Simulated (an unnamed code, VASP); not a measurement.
**NaAsF6 (R-3): VASP beside the unnamed code**

Aim: how closely do two programs agree when they are given the same cell, functional and k mesh? The cell is taken from a series of runs on this material, whose earlier steps may have relaxed, scaled, displaced or heated it; both programs get it as it stands.

Method: plane waves, with VASP 6.6.1 beside it; PBE0, in the unnamed code.

## 1. The starting structure

Symmetry: R-3, No. 148, trigonal system. Conventional cell: a = 5.380 Å, b = 5.380 Å, c = 14.187 Å, α = 90.00°, β = 90.00°, γ = 120.00°. Nearest to Na lie 6 F at 2.32 Å. Nearest to As lie 6 F at 1.75 Å. Nearest to F lie 1 As at 1.75 Å and 1 Na at 2.32 Å. Farther neighbours and most contacts between anions are not listed.

## 2. VASP: single point, PBE0

A single point takes one fixed geometry, so differences don't come from the geometry; what else differs is listed under the comparison.

Lines of VASP's logs that name or quote its potential files are left out.

The run reads the wave functions of an earlier VASP run, which isn't shown here.

INCAR reads:

```
SYSTEM = NaAsF6
PREC = Accurate
ENCUT = 520
EDIFF = 1E-06
NELM = 100
ISMEAR = 0
SIGMA = 0.01
LREAL = .FALSE.
ALGO = Normal
LHFCALC = .TRUE.
AEXX = 0.25
GGA = PE
LASPH = .TRUE.
NBANDS = 35
PRECFOCK = Fast
LORBIT = 11
LWAVE = .FALSE.
LCHARG = .FALSE.
ISIF = 2
```

POSCAR reads:

```
NaAsF6
1.0
    2.6902205727      1.5531995701      4.7288719305
   -2.6902205727      1.5531995701      4.7288719305
    0.0000000000     -3.1063991453      4.7288719289
Na As F
1 1 6
Direct
    0.5000000000      0.5000000000      0.5000000000
    0.0000000000      0.0000000000      0.0000000000
    0.2092500000      0.8957800000      0.6812400000
    0.8957800000      0.6812400000      0.2092500000
    0.6812400000      0.2092500000      0.8957800000
    0.7907500000      0.1042200000      0.3187600000
    0.1042200000      0.3187600000      0.7907500000
    0.3187600000      0.7907500000      0.1042200000
```

KPOINTS reads:

```
Automatic mesh
0
Gamma
2 2 2
0 0 0
```

Potentials, in the order of the species: Na_pv, As and F (PBE family, release 64).

The run is started by

```console
export OMP_NUM_THREADS=3
mpirun -np 1 vasp_std
```

Numbers of over 12 decimals in the logs are rounded to 6 here.

The log of the run:

```text
[banner, memory and clock lines left out]
running    1 mpi-ranks, on    1 nodes
 distrk:  each k-point on    1 cores,    1 groups
 distr:  one band on    1 cores,    1 groups
 Offloading initialized ...    1 GPUs detected
 POSCAR found type information on POSCAR NaAsF
 POSCAR found :  3 types and       8 ions
 LDA part: xc-table for (Slater+PW92), standard interpolation
 found WAVECAR, reading the header
 POSCAR, INCAR and KPOINTS ok, starting setup
 FFT: planning ... GRIDC
 FFT: planning ... GRID_SOFT
 FFT: planning ... GRID
 reading WAVECAR
 the WAVECAR file was read successfully
 initial charge from wavefunction
 entering main loop
       N       E                     dE             d eps       ncg     rms          rms(c)
DAV:   1    -0.493657291182E+02   -0.49366E+02   -0.10162E+00   326   0.877E+00    0.222E+00
DAV:   2    -0.493765019099E+02   -0.10773E-01   -0.13031E-01   330   0.226E+00    0.216E+00
DAV:   3    -0.493702673628E+02    0.62345E-02   -0.13535E-02   341   0.810E-01    0.128E+00
DAV:   4    -0.493698509610E+02    0.41640E-03   -0.26042E-03   344   0.290E-01    0.707E-01
DAV:   5    -0.493694757452E+02    0.37522E-03   -0.30593E-04   360   0.137E-01    0.375E-01
DAV:   6    -0.493693515563E+02    0.12419E-03   -0.10630E-04   320   0.812E-02    0.210E-01
DAV:   7    -0.493693140577E+02    0.37499E-04   -0.15770E-05   376   0.328E-02    0.121E-01
DAV:   8    -0.493693012573E+02    0.12800E-04   -0.52468E-06   352   0.168E-02    0.694E-02
DAV:   9    -0.493692977974E+02    0.34599E-05   -0.20239E-06   248   0.105E-02    0.393E-02
DAV:  10    -0.493692970953E+02    0.70207E-06   -0.96251E-07   224   0.751E-03
   1 F= -.49369297E+02 E0= -.49369297E+02  d E =-.135867E-33
```

OUTCAR, selected parts (step 2):

```text
ion  position               nearest neighbor table
   1  0.500  0.500  0.500-   4 2.32   7 2.32   5 2.32   8 2.32   3 2.32   6 2.32
   2  0.000  0.000  0.000-   4 1.75   7 1.75   6 1.75   3 1.75   5 1.75   8 1.75
   3  0.209  0.896  0.681-   2 1.75   1 2.32
   4  0.896  0.681  0.209-   2 1.75   1 2.32
   5  0.681  0.209  0.896-   2 1.75   1 2.32
   6  0.791  0.104  0.319-   2 1.75   1 2.32
   7  0.104  0.319  0.791-   2 1.75   1 2.32
   8  0.319  0.791  0.104-   2 1.75   1 2.32

  LATTYP: Found a trigonal (rhomboedric) cell.
 ALAT       =     5.6579099824
 COS(alpha) =     0.5478383681

 Subroutine GETGRP returns: Found  6 space group operations
 (whereof  6 operations were pure point group operations)

The static configuration has the point symmetry S_6 .

 Found      4 irreducible k-points:

   k-points           NKPTS =      4   k-points in BZ     NKDIM =      8   number of bands    NBANDS=     35

   dimension x,y,z NGX =    42 NGY =   42 NGZ =   42
   dimension x,y,z NGXF=    84 NGYF=   84 NGZF=   84

   ENCUT  =  520.0 eV  38.22 Ry    6.18 a.u.  10.52 10.52 10.52*2*pi/ulx,y,z

   NELECT =      54.0000    total number of electrons

 k-points in reciprocal lattice and weights: Automatic mesh
   0.00000000  0.00000000  0.00000000       0.125
   0.50000000  0.00000000  0.00000000       0.375
   0.50000000  0.50000000  0.00000000       0.375
   0.50000000  0.50000000  0.50000000       0.125

  exchange ACFDT corr.  =         0.00000000  see jH, gK, PRB 81, 115126

 average (electrostatic) potential at core
       1 -41.4689       2 -54.2041       3 -72.7462       4 -72.7462       5 -72.7462
       6 -72.7461       7 -72.7461       8 -72.7461

 E-fermi :  -5.9254

 k-point     1 :       0.0000    0.0000    0.0000
  band No.  band energies     occupation
    ...
     23      -6.5573      2.00000
     24      -6.5573      2.00000
     25      -6.1897      2.00000
     26      -6.0221      2.00000
     27      -6.0221      2.00000
     28       2.7751      0.00000
     29       7.3100      0.00000
     30       9.1062      0.00000
     31       9.5923      0.00000
     32       9.5923      0.00000
    ...

 k-point     2 :       0.5000    0.0000    0.0000
  band No.  band energies     occupation
    ...
     23      -6.6366      2.00000
     24      -6.6088      2.00000
     25      -6.0592      2.00000
     26      -6.0280      2.00000
     27      -6.0172      2.00000
     28       3.6689      0.00000
     29       7.3437      0.00000
     30       8.5433      0.00000
     31       9.3895      0.00000
     32       9.8274      0.00000
    ...

 k-point     3 :       0.5000    0.5000    0.0000
  band No.  band energies     occupation
    ...
     23      -6.6398      2.00000
     24      -6.6213      2.00000
     25      -6.0852      2.00000
     26      -6.0697      2.00000
     27      -6.0101      2.00000
     28       3.7929      0.00000
     29       8.0142      0.00000
     30       8.9663      0.00000
     31       9.1136      0.00000
     32       9.3222      0.00000
    ...

  Total       -1.2712782     -1.2712782     -1.2866658      0.0000000      0.0000000     -0.0000000
  in kB      -17.1801616    -17.1801616    -17.3881100      0.0000003      0.0000000     -0.0000000
  external PRESSURE =     -17.2494777 kB  Pullay stress =       0.0000000 kB

  energy-cutoff  :      520.00
  volume of cell :      118.56
      direct lattice vectors                 reciprocal lattice vectors
     2.690220573  1.553199570  4.728871931     0.185858366  0.107305378  0.070488975
    -2.690220573  1.553199570  4.728871931    -0.185858366  0.107305378  0.070488975
     0.000000000 -3.106399145  4.728871929     0.000000000 -0.214610755  0.070488975

 POSITION                                       TOTAL-FORCE (eV/Angst)
 -----------------------------------------------------------------------------------
      0.00000     -0.00000      7.09331         0.000000      0.000000      0.000000
      0.00000      0.00000      0.00000         0.000000      0.000000      0.000000
     -1.84692     -0.39987      8.44704        -0.144957     -0.212817      0.177791
      0.57716      1.79941      8.44704        -0.111826      0.231945      0.177791
      1.26976     -1.39954      8.44704         0.256783     -0.019128      0.177791
      1.84692      0.39987      5.73957         0.144957      0.212817     -0.177791
     -0.57716     -1.79941      5.73957         0.111826     -0.231945     -0.177791
     -1.26976      1.39954      5.73957        -0.256783      0.019128     -0.177791
 -----------------------------------------------------------------------------------
    total drift:                                0.000002      0.000003      0.000011

  FREE ENERGIE OF THE ION-ELECTRON SYSTEM (eV)
  ---------------------------------------------------
  free  energy   TOTEN  =       -49.3692970953 eV

  energy  without entropy=      -49.3692970953  energy(sigma->0) =      -49.36929710

 total charge
# of ion       s       p       d       tot
------------------------------------------
    1        0.026   5.981   0.000   6.007
    2        0.980   1.250   0.493   2.723
    3        1.754   4.396   0.000   6.149
    4        1.754   4.396   0.000   6.149
    5        1.754   4.396   0.000   6.149
    6        1.754   4.396   0.000   6.149
    7        1.754   4.396   0.000   6.149
    8        1.754   4.396   0.000   6.149
--------------------------------------------------
tot         11.529  33.604   0.493  45.626

[... 1 further part left out ...]
```

The run ends at a pressure of -1.72 GPa, with forces up to 0.31 eV/Å.

(Part 1 of 2 ends here.)

[Lines on the potential files, build, host, timing and source positions are cut from VASP's logs without a mark.]

[Logs are printed without paths, hosts, clocks, repeated set-up lines and the standing remarks that a program may print on its own settings, such as how far it seeks lower states.]

[Hosts, paths, dates, database ids (printed as entryN), source tags and the programs' standing remarks are cut or masked in the printed files.]

[VASP runs that did not converge can be left out without a line of their own.]
